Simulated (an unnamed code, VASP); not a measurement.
**NdN in two plane-wave programs**

Wanted: the spread between two codes on one cell, functional and k mesh. The cell is taken from a series of VASP runs on this material, whose earlier steps may have relaxed, scaled or displaced it; both programs get it as it stands.

Main program and level: unnamed code; plane waves, with VASP 6.6.1 beside it; relaxation of cell and atoms at PBEsol with D3(BJ), DFT+U.

In doubt: warnings of the run leave room for a lower electronic state, so energies may not be the lowest and differences between runs may mislead; a part-filled 4f shell, where there is one, can sit in one of many states, so energies may not be the lowest and differences between runs may mislead; derivatives with an open 4f shell can jump between states, which bears on forces and vibrations.

## (1) The starting structure

The structure is trigonal, space group R-3m (No. 166). Conventional cell: a = 3.548 Å, b = 3.548 Å, c = 8.808 Å, α = 90.00°, β = 90.00°, γ = 120.00°. Nearest to Nd lie 6 N at 2.52 Å. Nearest to N lie 6 Nd at 2.52 Å. Farther neighbours and most contacts between anions are not listed.

## (2) VASP: relaxation of cell and atoms, PBEsol with D3(BJ), DFT+U

The relaxed volume is the usual yardstick between codes: its relative difference is about their pressure difference at one cell divided by the bulk modulus.

Lines of VASP's logs that name or quote its potential files are left out.

File INCAR:

```
SYSTEM = NdN
PREC = Accurate
ENCUT = 520
EDIFF = 1E-06
NELM = 150
ISMEAR = 0
SIGMA = 0.05
LREAL = .FALSE.
ALGO = Normal
GGA = PS
IVDW = 12
NBANDS = 27
ISPIN = 2
MAGMOM = 2.98 -2.98 0 0
LDAU = .TRUE.
LDAUTYPE = 2
LDAUL = 3 -1
LDAUU = 7 0
LDAUJ = 0 0
LDAUPRINT = 1
LASPH = .TRUE.
LMAXMIX = 6
AMIX = 0.2
BMIX = 1E-04
AMIX_MAG = 0.8
BMIX_MAG = 1E-04
LORBIT = 11
LWAVE = .FALSE.
LCHARG = .FALSE.
KPAR = 4
IBRION = 2
NSW = 60
ISIF = 3
EDIFFG = -0.01
```

File POSCAR:

```
NdN
1.0
    0.0000000000      2.5089403853      2.5089403853
    2.5089403853      0.0000000000      2.5089403853
    5.0626610101      5.0626610101     -0.0447802395
Nd N
2 2
Direct
    0.5000000000      0.5000000000      0.2500000000
    0.5000000000      0.5000000000      0.7500000000
    0.0000000000      0.0000000000      0.0000000000
    0.0000000000      0.0000000000      0.5000000000
```

File KPOINTS:

```
Automatic mesh
0
Gamma
9 9 9
0 0 0
```

PAW data sets: Nd and N (PBE family, release 64).

The run is started by

```
$ mpirun -np 4 vasp_std
```

Numbers of over 12 decimals in the logs are rounded to 6 here.

What it wrote:

```text
[banner, memory and clock lines left out]
running    4 mpi-ranks, on    1 nodes
 distrk:  each k-point on    1 cores,    4 groups
 distr:  one band on    1 cores,    1 groups

 POSCAR found type information on POSCAR NdN
 POSCAR found :  2 types and       4 ions
|                                                                             |
|               ----> ADVICE to this user running VASP <----                  |
|                                                                             |
|     You enforced a specific xc type in the INCAR file but a different       |
|     [... a line on the potential file left out ...]
|     I HOPE YOU KNOW WHAT YOU ARE DOING!                                     |
|                                                                             |

 LDA part: xc-table for (Slater+PW92), standard interpolation
 POSCAR, INCAR and KPOINTS ok, starting setup
 FFT: planning ... GRIDC
 FFT: planning ... GRID_SOFT
 FFT: planning ... GRID
 WAVECAR not read
 entering main loop
       N       E                     dE             d eps       ncg     rms          rms(c)
DAV:   1     0.431012068445E+03    0.43101E+03   -0.14059E+04 11484   0.359E+03
DAV:   2     0.573087856740E+02   -0.37370E+03   -0.36243E+03 13923   0.539E+02
DAV:   3    -0.246048478746E+02   -0.81914E+02   -0.79179E+02 17486   0.337E+02
DAV:   4    -0.377244169470E+02   -0.13120E+02   -0.12499E+02 17436   0.120E+02
DAV:   5    -0.394412368589E+02   -0.17168E+01   -0.16603E+01 17815   0.260E+01    0.650E+01
DAV:   6    -0.254767340399E+02    0.13965E+02   -0.30002E+02 15867   0.165E+02    0.865E+01
DAV:   7    -0.228256514849E+02    0.26511E+01   -0.89526E+01 17988   0.184E+02    0.895E+01
DAV:   8    -0.272410132235E+02   -0.44154E+01   -0.99129E+01 17992   0.609E+01    0.876E+01
DAV:   9    -0.287235149252E+02   -0.14825E+01   -0.24050E+02 17618   0.470E+01    0.690E+01
DAV:  10    -0.695877543455E+01    0.21765E+02   -0.20432E+01 18036   0.873E+01    0.405E+01
DAV:  11     0.153605140891E+02    0.22319E+02   -0.15323E+01 15760   0.516E+01    0.273E+01
DAV:  12    -0.180919498491E+02   -0.33452E+02   -0.27643E+00 15259   0.399E+01    0.271E+01
DAV:  13    -0.280713656399E+02   -0.99794E+01   -0.19830E+00 17976   0.394E+01    0.138E+01
DAV:  14    -0.293387330588E+02   -0.12674E+01   -0.66851E-01 18184   0.142E+01    0.741E+00
[...]
DAV:  34    -0.308873464984E+02   -0.19717E-02   -0.25664E-04 17240   0.215E-01    0.311E+00
DAV:  35    -0.308874106843E+02   -0.64186E-04   -0.76419E-06 12776   0.222E-02    0.305E+00
DAV:  36    -0.308903061418E+02   -0.28955E-02   -0.69253E-04 17664   0.606E-01    0.297E+00
DAV:  37    -0.308888003891E+02    0.15058E-02   -0.52679E-04 16640   0.497E-01    0.298E+00
DAV:  38    -0.309028033110E+02   -0.14003E-01   -0.41739E-02 17534   0.510E+00    0.270E+00
DAV:  39    -0.309081474368E+02   -0.53441E-02   -0.13813E-02 18002   0.279E+00    0.297E+00
DAV:  40    -0.309250032238E+02   -0.16856E-01   -0.39495E-02 17054   0.500E+00    0.307E+00
DAV:  41    -0.309368648454E+02   -0.11862E-01   -0.31496E-02 17546   0.431E+00    0.262E+00
[...]
DAV:  19    -0.317086469057E+02   -0.25616E-02   -0.12833E-02 17507   0.277E+00    0.256E-01
DAV:  20    -0.317100977514E+02   -0.14508E-02   -0.69585E-03 18176   0.175E+00    0.348E-01
DAV:  21    -0.317113755365E+02   -0.12778E-02   -0.91482E-03 18250   0.188E+00    0.344E-01
DAV:  22    -0.317126562461E+02   -0.12807E-02   -0.18000E-02 16866   0.240E+00    0.252E-01
DAV:  23    -0.317133592443E+02   -0.70300E-03   -0.11554E-02 17846   0.202E+00    0.229E-01
DAV:  24    -0.317137228540E+02   -0.36361E-03   -0.11882E-02 17056   0.200E+00    0.165E-01
DAV:  25    -0.317138383225E+02   -0.11547E-03   -0.10896E-03 18320   0.541E-01    0.107E-01
DAV:  26    -0.317138708765E+02   -0.32554E-04   -0.10747E-03 17634   0.491E-01    0.134E-02
DAV:  27    -0.317138795010E+02   -0.86245E-05   -0.30745E-05 11698   0.721E-02    0.263E-02
DAV:  28    -0.317138807872E+02   -0.12861E-05   -0.24532E-05  9000   0.794E-02    0.335E-02
DAV:  29    -0.317138808757E+02   -0.88545E-07   -0.14695E-06  8400   0.390E-02
   2 F= -.33105560E+02 E0= -.33100734E+02  d E =-.665196E+00  mag=     0.0000
[... from here on, the cycles between the ionic steps are left out ...]
   3 F= -.33143780E+02 E0= -.33138993E+02  d E =-.703416E+00  mag=    -0.0000
   4 F= -.33147301E+02 E0= -.33142516E+02  d E =-.706936E+00  mag=     0.0000
   5 F= -.33148811E+02 E0= -.33144024E+02  d E =-.708447E+00  mag=    -0.0000
   6 F= -.33149211E+02 E0= -.33144422E+02  d E =-.708846E+00  mag=     0.0000
   7 F= -.33149320E+02 E0= -.33144528E+02  d E =-.708956E+00  mag=    -0.0000
   8 F= -.33149350E+02 E0= -.33144554E+02  d E =-.708986E+00  mag=    -0.0000
 curvature:  -0.17 expect dE=-0.127E-04 dE for cont linesearch -0.113E-04
 ZBRENT: interpolating
 opt :   0.0189  next Energy=   -33.149355 (dE=-0.709E+00)
 bond charge predicted
       N       E                     dE             d eps       ncg     rms          rms(c)
DAV:   1    -0.316995957024E+02   -0.38973E-03   -0.82785E-04 15326   0.442E-01    0.131E-01
DAV:   2    -0.316995640726E+02    0.31630E-04   -0.15686E-04 17632   0.318E-01    0.255E-02
DAV:   3    -0.316995572231E+02    0.68495E-05   -0.41726E-05 15962   0.111E-01    0.542E-02
DAV:   4    -0.316995576633E+02   -0.44018E-06   -0.27033E-06 10614   0.427E-02
   9 F= -.33149341E+02 E0= -.33144552E+02  d E =-.708977E+00  mag=    -0.0000
 curvature:  -0.08 expect dE=-0.235E-05 dE for cont linesearch -0.205E-05
 trial: gam= 0.00000 g(F)=  0.190E-58 g(S)=  0.301E-04 ort =-0.110E-02 (trialstep = 0.804E+00)
 search vector abs. value=  0.301E-04
 reached required accuracy - stopping structural energy minimisation
```

OUTCAR, selected parts (step 2):

```text
ion  position               nearest neighbor table
   1  0.500  0.500  0.250-   3 2.52   3 2.52   4 2.52   3 2.52   4 2.52   4 2.52
   2  0.500  0.500  0.750-   4 2.52   3 2.52   4 2.52   3 2.52   4 2.52   3 2.52
   3  0.000  0.000  0.000-   2 2.52   1 2.52   2 2.52   1 2.52   2 2.52   1 2.52
   4  0.000  0.000  0.500-   1 2.52   1 2.52   2 2.52   1 2.52   2 2.52   2 2.52

  LATTYP: Found a trigonal (rhomboedric) cell.
 ALAT       =     6.2188033063
 COS(alpha) =     0.8372327437

 Subroutine GETGRP returns: Found 12 space group operations
 (whereof 12 operations were pure point group operations)

The static configuration has the point symmetry D_3d.

 Found     85 irreducible k-points:

   k-points           NKPTS =     85   k-points in BZ     NKDIM =     85   number of bands    NBANDS=     27

   dimension x,y,z NGX =    28 NGY =   28 NGZ =   54
   dimension x,y,z NGXF=    56 NGYF=   56 NGZF=  108

   ENCUT  =  520.0 eV  38.22 Ry    6.18 a.u.   6.60  6.60 13.31*2*pi/ulx,y,z

   NELECT =      38.0000    total number of electrons

 k-points in reciprocal lattice and weights: Automatic mesh
   0.00000000  0.00000000  0.00000000       0.001
   0.11111111  0.00000000 -0.00000000       0.008
   0.22222222  0.00000000 -0.00000000       0.008
   0.33333333  0.00000000 -0.00000000       0.008
   0.44444444  0.00000000 -0.00000000       0.008
   0.11111111  0.11111111 -0.00000000       0.008
   0.22222222  0.11111111 -0.00000000       0.016
   0.33333333  0.11111111 -0.00000000       0.016
   0.44444444  0.11111111  0.00000000       0.016
[...]
o =  0.9774  v =  0.0000  0.0000  0.0000  0.0000  0.0000  0.0000  0.0000  0.2330 -0.8599  0.1805  0.2947  0.1805 -0.0000 -0.2330      0.0000  0.0000  0.0000  0.0000  0.0000  0.0000  0.0000  0.0000  0.0000  0.0000  0.0000  0.0000  0.0000  0.0000
  o =  0.9777  v =  0.0000  0.0000  0.0000  0.0000  0.0000  0.0000  0.0000 -0.3536  0.0000  0.4564 -0.0000 -0.4564 -0.5774 -0.3536      0.0000  0.0000  0.0000  0.0000  0.0000  0.0000  0.0000  0.0000  0.0000  0.0000  0.0000  0.0000  0.0000  0.0000

 average (electrostatic) potential at core
       1 -55.0422       2 -55.0422       3 -61.5579       4 -61.5579

 E-fermi :   5.6895

 spin component 1
 k-point     1 :       0.0000    0.0000    0.0000
  band No.  band energies     occupation
    ...
     14       3.0139      1.00000
     15       3.0139      1.00000
     16       4.3451      1.00000
     17       4.3451      1.00000
     18       5.1442      1.00000
     19       6.5251      0.00000
     20       6.5252      0.00000
     21       8.2300      0.00000
     22       8.4297      0.00000
     23       8.4297      0.00000
    ...

 k-point     2 :       0.1111    0.0000   -0.0000
  band No.  band energies     occupation
    ...
     14       3.2616      1.00000
     15       3.2840      1.00000
     16       4.0239      1.00000
     17       4.1947      1.00000
     18       4.7558      1.00000
     19       6.1745      0.00000
     20       6.2676      0.00000
     21       8.4275      0.00000
     22       8.5228      0.00000
     23       8.7464      0.00000
    ...

 k-point     3 :       0.2222    0.0000   -0.0000
  band No.  band energies     occupation
    ...
     14       3.1767      1.00000
     15       3.7297      1.00000
     16       3.8279      1.00000
     17       3.9289      1.00000
     18       4.0356      1.00000
     19       5.7708      0.01075
     20       5.9536      0.00000
     21       7.8328      0.00000
     22       8.7717      0.00000
     23       9.0933      0.00000
    ...

 k-point     4 :       0.3333    0.0000   -0.0000
  band No.  band energies     occupation
    ...
     15       3.3481      1.00000
     16       4.1075      1.00000
     17       4.5024      1.00000
     18       4.5026      1.00000
     19       5.5880      0.99796
     20       5.9272      0.00000
     21       6.5061      0.00000
     22       9.3944      0.00000
     23       9.5511      0.00000
     24       9.6626      0.00000
    ...

 k-point     5 :       0.4444    0.0000   -0.0000
  band No.  band energies     occupation
    ...
     15       3.0089      1.00000
     16       4.8041      1.00000
     17       4.8453      1.00000
     18       4.9880      1.00000
     19       5.3959      1.00000
     20       5.7807      0.00495
     21       6.1117      0.00000
     22       9.5871      0.00000
     23       9.7113      0.00000
     24       9.9411      0.00000
    ...

 k-point     6 :       0.1111    0.1111   -0.0000
  band No.  band energies     occupation
    ...
     14       3.1589      1.00000
     15       3.4894      1.00000
     16       3.7347      1.00000
     17       4.3384      1.00000
     18       4.8278      1.00000
     19       6.1435      0.00000
     20       6.3706      0.00000
     21       7.7327      0.00000
     22       8.9343      0.00000
     23       9.1375      0.00000
    ...

 Edisp (eV)   -1.44978

  Total      -0.02701    -0.02701    -0.02701    -0.00719     0.00719     0.00719
  in kB      -0.67539    -0.67539    -0.67539    -0.17985     0.17985     0.17985
  external pressure =       -0.68 kB  Pullay stress =        0.00 kB

  energy-cutoff  :      520.00
  volume of cell :       64.07
      direct lattice vectors                 reciprocal lattice vectors
    -0.000000000  2.509585336  2.509585336    -0.198358965  0.200113239  0.198358965
     2.509585336 -0.000000000  2.509585336     0.200113239 -0.198358965  0.198358965
     5.063955971  5.063955971 -0.044785299     0.098302346  0.098302346 -0.098302346

 POSITION                                       TOTAL-FORCE (eV/Angst)
 -----------------------------------------------------------------------------------
      2.52078      2.52078      2.49839         0.000000     -0.000000      0.000000
      5.05276      5.05276      2.47600         0.000000      0.000000     -0.000000
      0.00000      0.00000      0.00000        -0.000000     -0.000000     -0.000000
      2.53198      2.53198     -0.02239        -0.000000     -0.000000     -0.000000
 -----------------------------------------------------------------------------------
    total drift:                                0.000000      0.000000      0.000000

  FREE ENERGIE OF THE ION-ELECTRON SYSTEM (eV)
  ---------------------------------------------------
  free  energy   TOTEN  =       -33.1493413466 eV

  energy  without entropy=      -33.1397632948  energy(sigma->0) =      -33.14455232

 reached required accuracy - stopping structural energy minimisation

 total charge
# of ion       s       p       d       f       tot
--------------------------------------------------
    1        1.981   5.420   0.598   3.079  11.077
    2        1.981   5.420   0.598   3.079  11.077
    3        1.259   2.353   0.000   0.000   3.611
    4        1.259   2.353   0.000   0.000   3.611
--------------------------------------------------
tot          6.480  15.545   1.195   6.158  29.378

 magnetization (x)
# of ion       s       p       d       f       tot
--------------------------------------------------
    1       -0.009  -0.110   0.047   3.012   2.939
    2        0.009   0.110  -0.047  -3.012  -2.939
    3        0.000   0.000   0.000   0.000   0.000
    4        0.000   0.000   0.000   0.000   0.000
--------------------------------------------------
tot          0.000   0.000   0.000   0.000   0.000

[... 1 further part left out ...]
```

The magnetic state follows from one typed start and may not be the lowest. DFT+U on an f shell has many metastable occupations, and no search among them was made. The run keeps the 12 symmetry operations of its start, so it cannot find a distortion of lower symmetry.

[end of part 1 of 2]

[Lines on the potential files, build, host, timing and source positions are cut from VASP's logs without a mark.]

[Logs are printed without paths, hosts, clocks, repeated set-up lines and the standing remarks that a program may print on its own settings, such as how far it seeks lower states.]

[Hosts, paths, dates, database ids (printed as entryN), source tags and the programs' standing remarks are cut or masked in the printed files.]
